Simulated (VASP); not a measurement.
# SnBi3 (Fm-3m) in VASP: single point with PBEsol

Aim: the single point of SnBi3 with PBEsol.

Everything below comes from runs of VASP 6.6.1. Logs are shortened: lines on timing, memory, paths and dates and some standing lists are left out, and cuts for length are marked.

## 1. The cell of the first run

The structure is cubic, space group Fm-3m (No. 225). The conventional cell has a = 7.759 Å, b = 7.759 Å, c = 7.759 Å, α = 90.00°, β = 90.00°, γ = 90.00°. Sn (site symmetry m-3m) has 14 Bi at 3.36 to 3.88 Å within 4.4 Å. Within 4.4 Å of Bi (site symmetry -43m) lie 4 Sn at 3.36 Å and 10 Bi at 3.36 to 3.88 Å. Bi (site symmetry m-3m) has 8 Bi at 3.36 Å and 6 Sn at 3.88 Å within 4.4 Å.

## 2. Single point, PBEsol

Input file INCAR:

```
SYSTEM = SnBi3
PREC = Accurate
ENCUT = 520
EDIFF = 1E-6
ISMEAR = 0
SIGMA = 0.1
LREAL = .False.
LASPH = .True.
NELM = 60
ALGO = Fast
ISIF = 2
LWAVE = .False.
LCHARG = .False.
GGA = PS
NBANDS = 38
```

Input file KPOINTS:

```
Automatic mesh
0
Gamma
  10 10 10
  0 0 0
```

Input file POSCAR:

```
SnBi3
1.0
    0.0000000000      3.8794476738      3.8794476738
    3.8794476738      0.0000000000      3.8794476738
    3.8794476738      3.8794476738      0.0000000000
Sn Bi
1 3
Direct
    0.0000000000      0.0000000000      0.0000000000
    0.2500000000      0.2500000000      0.2500000000
    0.7500000000      0.7500000000      0.7500000000
    0.5000000000      0.5000000000      0.5000000000
```

Potentials or basis: VASP PAW PBE potentials, release 64 (Sn_d, Bi_d).

The run is started by

```
> cat potpaw_PBE.64/Sn_d/POTCAR potpaw_PBE.64/Bi_d/POTCAR > POTCAR
> mpirun -np 1 vasp_std > vasp.out
```

OUTCAR:

```text
SYSTEM = SnBi3
   PREC = Accurate
   ENCUT = 520
   EDIFF = 1E-6
   ISMEAR = 0
   LREAL = .False.
   LASPH = .True.
   NELM = 60
   ISIF = 2
   GGA = PS

 ion  position               nearest neighbor table
   1  0.000  0.000  0.000-   2 3.36   3 3.36   3 3.36   3 3.36   3 3.36   2 3.36   2 3.36   2 3.36

   2  0.250  0.250  0.250-   1 3.36   4 3.36   1 3.36   1 3.36   1 3.36   4 3.36   4 3.36   4 3.36
                             3 3.88   3 3.88   3 3.88   3 3.88   3 3.88   3 3.88
   3  0.750  0.750  0.750-   1 3.36   4 3.36   4 3.36   4 3.36   4 3.36   1 3.36   1 3.36   1 3.36
                             2 3.88   2 3.88   2 3.88   2 3.88   2 3.88   2 3.88
   4  0.500  0.500  0.500-   2 3.36   3 3.36   2 3.36   2 3.36   2 3.36   3 3.36   3 3.36   3 3.36

  LATTYP: Found a face centered cubic cell.
 ALAT       =     7.7588953476

  Lattice vectors:

 A1 = (   0.0000000000,   3.8794476738,   3.8794476738)
 A2 = (   3.8794476738,   0.0000000000,   3.8794476738)
 A3 = (   3.8794476738,   3.8794476738,   0.0000000000)

Analysis of symmetry for initial positions (statically):
=====================================================================
 Subroutine PRICEL returns:
 Original cell was already a primitive cell.

 Routine SETGRP: Setting up the symmetry group for a
 face centered cubic supercell.

 Subroutine GETGRP returns: Found 48 space group operations
 (whereof 48 operations were pure point group operations)
 out of a pool of 48 trial point group operations.

The static configuration has the point symmetry O_h .

Analysis of symmetry for dynamics (positions and initial velocities):
=====================================================================
 Subroutine PRICEL returns:
 Original cell was already a primitive cell.

 Routine SETGRP: Setting up the symmetry group for a
 face centered cubic supercell.

 Subroutine GETGRP returns: Found 48 space group operations
 (whereof 48 operations were pure point group operations)
 out of a pool of 48 trial point group operations.

The dynamic configuration has the point symmetry O_h .

 Subroutine INISYM returns: Found 48 space group operations
 (whereof 48 operations are pure point group operations),
 and found     1 'primitive' translations

----------------------------------------------------------------------------------------

                                     Primitive cell

  volume of cell :     116.7723

  direct lattice vectors                    reciprocal lattice vectors
     0.000000000  3.879447674  3.879447674    -0.128884326  0.128884326  0.128884326
     3.879447674  0.000000000  3.879447674     0.128884326 -0.128884326  0.128884326
     3.879447674  3.879447674  0.000000000     0.128884326  0.128884326 -0.128884326

  length of vectors
     5.486367515  5.486367515  5.486367515     0.223234202  0.223234202  0.223234202

  position of ions in fractional coordinates (direct lattice)
     0.000000000  0.000000000  0.000000000
     0.250000000  0.250000000  0.250000000
     0.750000000  0.750000000  0.750000000
     0.500000000  0.500000000  0.500000000

  ion indices of the primitive-cell ions
   primitive index   ion index
                 1           1
                 2           2
                 3           3
                 4           4

----------------------------------------------------------------------------------------

 KPOINTS: Automatic mesh

Automatic generation of k-mesh.
 Grid dimensions read from file:
 generate k-points for:   10   10   10

 Generating k-lattice:

  Cartesian coordinates                     Fractional coordinates (reciprocal lattice)
    -0.012888433  0.012888433  0.012888433     0.100000000  0.000000000  0.000000000
     0.012888433 -0.012888433  0.012888433     0.000000000  0.100000000  0.000000000
     0.012888433  0.012888433 -0.012888433     0.000000000  0.000000000  0.100000000

  Length of vectors
     0.022323420  0.022323420  0.022323420

  Shift w.r.t. Gamma in fractional coordinates (k-lattice)
     0.000000000  0.000000000  0.000000000

 Subroutine IBZKPT returns following result:
 ===========================================

 Found     47 irreducible k-points:

 Following reciprocal coordinates:
            Coordinates               Weight
  0.000000  0.000000  0.000000      1.000000
  0.100000  0.000000  0.000000      8.000000
  0.200000  0.000000  0.000000      8.000000
  0.300000  0.000000  0.000000      8.000000
  0.400000  0.000000  0.000000      8.000000
  0.500000  0.000000  0.000000      4.000000
[... 16 lines left out ...]
  0.300000  0.300000  0.000000      6.000000
  0.400000  0.300000  0.000000     24.000000
 [... further k-points ...]
   k-points           NKPTS =     47   k-points in BZ     NKDIM =     47   number of bands    NBANDS=     38
   number of dos      NEDOS =    301   number of ions     NIONS =      4
   total plane-waves  NPLWV =  74088
   dimension x,y,z NGX =    42 NGY =   42 NGZ =   42
   dimension x,y,z NGXF=    84 NGYF=   84 NGZF=   84
   ions per type =               1   3
   NGX,Y,Z   is equivalent  to a cutoff of  12.73, 12.73, 12.73 a.u.
   NGXF,Y,Z  is equivalent  to a cutoff of  25.45, 25.45, 25.45 a.u.
 SYSTEM =  SnBi3
   PREC   = accura    normal or accurate (medium, high low for compatibility)
   ISTART =      0    job   : 0-new  1-cont  2-samecut
   ICHARG =      2    charge: 1-file 2-atom 10-const
   ISPIN  =      1    spin polarized calculation?
   LNONCOLLINEAR =      F non collinear calculations
   LSORBIT =      F    spin-orbit coupling
   LASPH  =      T    aspherical Exc in radial PAW
   ENCUT  =  520.0 eV  38.22 Ry    6.18 a.u.  10.20 10.20 10.20*2*pi/ulx,y,z
   NELM   =     60;   NELMIN=  2; NELMDL= -5     # of ELM steps
   EDIFF  = 0.1E-05   stopping-criterion for ELM
   LREAL  =      F    real-space projection
   EDIFFG = 0.1E-04   stopping-criterion for IOM
   NSW    =      0    number of steps for IOM
   IBRION =     -1    ionic relax: 0-MD 1-quasi-New 2-CG
   NFREE  =      0    steps in history (QN), initial steepest desc. (CG)
   ISIF   =      2    stress and relaxation
   ISYM   =      2    0-nonsym 1-usesym 2-fastsym
   POTIM  = 0.5000    time-step for ionic-motion
   TEBEG  =    0.0;   TEEND  =   0.0 temperature during run
   PSTRESS=    0.0 pullay stress
   NELECT =      59.0000    total number of electrons
   NUPDOWN=      -1.0000    fix difference up-down
   EMIN   =  10.00;   EMAX   =-10.00  energy-range for DOS
   EFERMI =   0.00;   METHOD = LEGACY
   ISMEAR =     0;   SIGMA  =   0.10  broadening in eV -4-tet -1-fermi 0-gaus
   EFERMI_NEDOS =   21; number of points for ismear=-14 and -15
   IALGO  =     68    algorithm
   IMIX   =      4    mixing-type and parameters
     AMIX     =   0.40;   BMIX     =  1.00
     AMIX_MAG =   1.60;   BMIX_MAG =  1.00
  volume/ion in A,a.u.               =      29.19       197.00
  Fermi-wavevector in a.u.,A,eV,Ry     =   1.303904  2.464021 23.132156  1.700166
  Thomas-Fermi vector in A             =   2.434875
   LORBIT       =      0    0 simple, 1 ext, 2 COOP (PROOUT), +10 PAW based schemes
   GGA     = PS    functional components
   LHFCALC =     F    Hartree Fock is set to
   AEXX    =    0.0000 exact exchange contribution
   IVDW    =     0    specifies the selected vdW correction
   LEPSILON=     F    determine dielectric tensor
   LRPA    =     F    only Hartree local field effects (RPA)
 non-spin polarized calculation
 RMM-DIIS sequential band-by-band and
 Gauss-broadening in eV      SIGMA  =   0.10
  energy-cutoff  :      520.00
  volume of cell :      116.77
 maximum number of plane-waves:      3170
 NGX is ok and might be reduce to    42
   NGX = 21   NGY = 21   NGZ = 21

 number of electron      59.0000018 magnetization

 Free energy of the ion-electron system (eV)
  ---------------------------------------------------
  ext. energy  EPLUGINS =         0.00000000
  ---------------------------------------------------
  free energy    TOTEN  =       -16.87083869 eV

  energy without entropy =      -16.85413659  energy(sigma->0) =      -16.86248764

 E-fermi :   8.1046     XC(G=0): -10.6059

 val. band max:        8.0940436019   @ k =   0.5000   0.4000   0.0000
 cond. band min:       8.1070293559   @ k =   0.3000   0.2000   0.0000
 fundamental gap:      0.0129857540
 Fermi energy:         8.1046038601

 k-point     1 :       0.0000    0.0000    0.0000
  band No.  band energies     occupation
      1     -14.7800      2.00000
      2     -14.7800      2.00000
      3     -14.7800      2.00000
      4     -14.7711      2.00000
      5     -14.7711      2.00000
      6     -14.6863      2.00000
[... 30 lines left out ...]
     37      14.2397      0.00000
     38      14.2397      0.00000

 k-point     2 :       0.1000    0.0000    0.0000
  band No.  band energies     occupation
      1     -14.7821      2.00000
      2     -14.7821      2.00000
      3     -14.7807      2.00000
      4     -14.7682      2.00000
      5     -14.7682      2.00000
      6     -14.6850      2.00000
[... 30 lines left out ...]
     37      14.0885      0.00000
     38      14.0886      0.00000

 k-point     3 :       0.2000    0.0000    0.0000
  band No.  band energies     occupation
      1     -14.7876      2.00000
      2     -14.7876      2.00000
      3     -14.7818      2.00000
      4     -14.7600      2.00000
      5     -14.7600      2.00000
      6     -14.6815      2.00000
[... 30 lines left out ...]
     37      13.5649      0.00000
     38      13.5650      0.00000

 k-point     4 :       0.3000    0.0000    0.0000
  band No.  band energies     occupation
      1     -14.7939      2.00000
      2     -14.7939      2.00000
      3     -14.7802      2.00000
      4     -14.7485      2.00000
      5     -14.7485      2.00000
      6     -14.6772      2.00000
[... 30 lines left out ...]
     37      13.8537      0.00000
     38      13.8537      0.00000
[... 703 lines left out ...]
      4     -14.7474      2.00000
      5     -14.7458      2.00000
      6     -14.6791      2.00000
[... 30 lines left out ...]
     37      13.6440      0.00000
     38      14.8144      0.00000

 k-point    23 :       0.3000    0.3000    0.0000
  band No.  band energies     occupation
      1     -14.8022      2.00000
      2     -14.8022      2.00000
      3     -14.7606      2.00000
      4     -14.7499      2.00000
      5     -14.7441      2.00000
      6     -14.6817      2.00000
[... 30 lines left out ...]
     37      12.4641      0.00000
     38      15.7036      0.00000

 k-point    24 :       0.4000    0.3000    0.0000
  band No.  band energies     occupation
      1     -14.8052      2.00000
      2     -14.8037      2.00000
      3     -14.7606      2.00000
      4     -14.7468      2.00000
      5     -14.7348      2.00000
      6     -14.6764      2.00000
[... 30 lines left out ...]
     37      12.9926      0.00000
     38      15.4171      0.00000

 [... further k-points ...]

------------------------ aborting loop because EDIFF is reached ----------------------------------------

  FORCE on cell =-STRESS in cart. coord.  units (eV):
  Direction    XX          YY          ZZ          XY          YZ          ZX
  --------------------------------------------------------------------------------------
  -------------------------------------------------------------------------------------
  Total       -0.0510373     -0.0510373     -0.0510373     -0.0000000     -0.0000000     -0.0000000
  in kB       -0.7002591     -0.7002591     -0.7002591     -0.0000000     -0.0000000     -0.0000000
  external PRESSURE =      -0.7002591 kB  Pullay stress =       0.0000000 kB

 VOLUME and BASIS-vectors are now :
 -----------------------------------------------------------------------------
  energy-cutoff  :      520.00
  volume of cell :      116.77
      direct lattice vectors                 reciprocal lattice vectors
     0.000000000  3.879447674  3.879447674    -0.128884326  0.128884326  0.128884326
     3.879447674  0.000000000  3.879447674     0.128884326 -0.128884326  0.128884326
     3.879447674  3.879447674  0.000000000     0.128884326  0.128884326 -0.128884326

 POSITION                                       TOTAL-FORCE (eV/Angst)
 -----------------------------------------------------------------------------------
      0.00000      0.00000      0.00000        -0.000000     -0.000000      0.000000
      1.93972      1.93972      1.93972        -0.000000     -0.000000     -0.000000
      5.81917      5.81917      5.81917         0.000000      0.000000      0.000000
      3.87945      3.87945      3.87945        -0.000000     -0.000000      0.000000
 -----------------------------------------------------------------------------------
    total drift:                               -0.000000     -0.000000      0.000000

  FREE ENERGIE OF THE ION-ELECTRON SYSTEM (eV)
  ---------------------------------------------------
  free  energy   TOTEN  =       -16.8708386858 eV

  energy  without entropy=      -16.8541365899  energy(sigma->0) =      -16.86248764
```

Wall time 4.5 min (1 thread of Intel Xeon Platinum 8259CL at 2.50GHz (Skylake/Cascade Lake), shared host); peak memory 0.36 GiB.

Results:

- Free energy: -16.8708 eV
- Pressure: -0.1 GPa
- Band gap on the k mesh: zero (an odd number of electrons rules out a gap without spin polarisation)

Caveat: the PAW data sets were made with another functional, which shifts forces and pressure a little; spin-orbit coupling is left out, which moves the levels of the heavy elements.
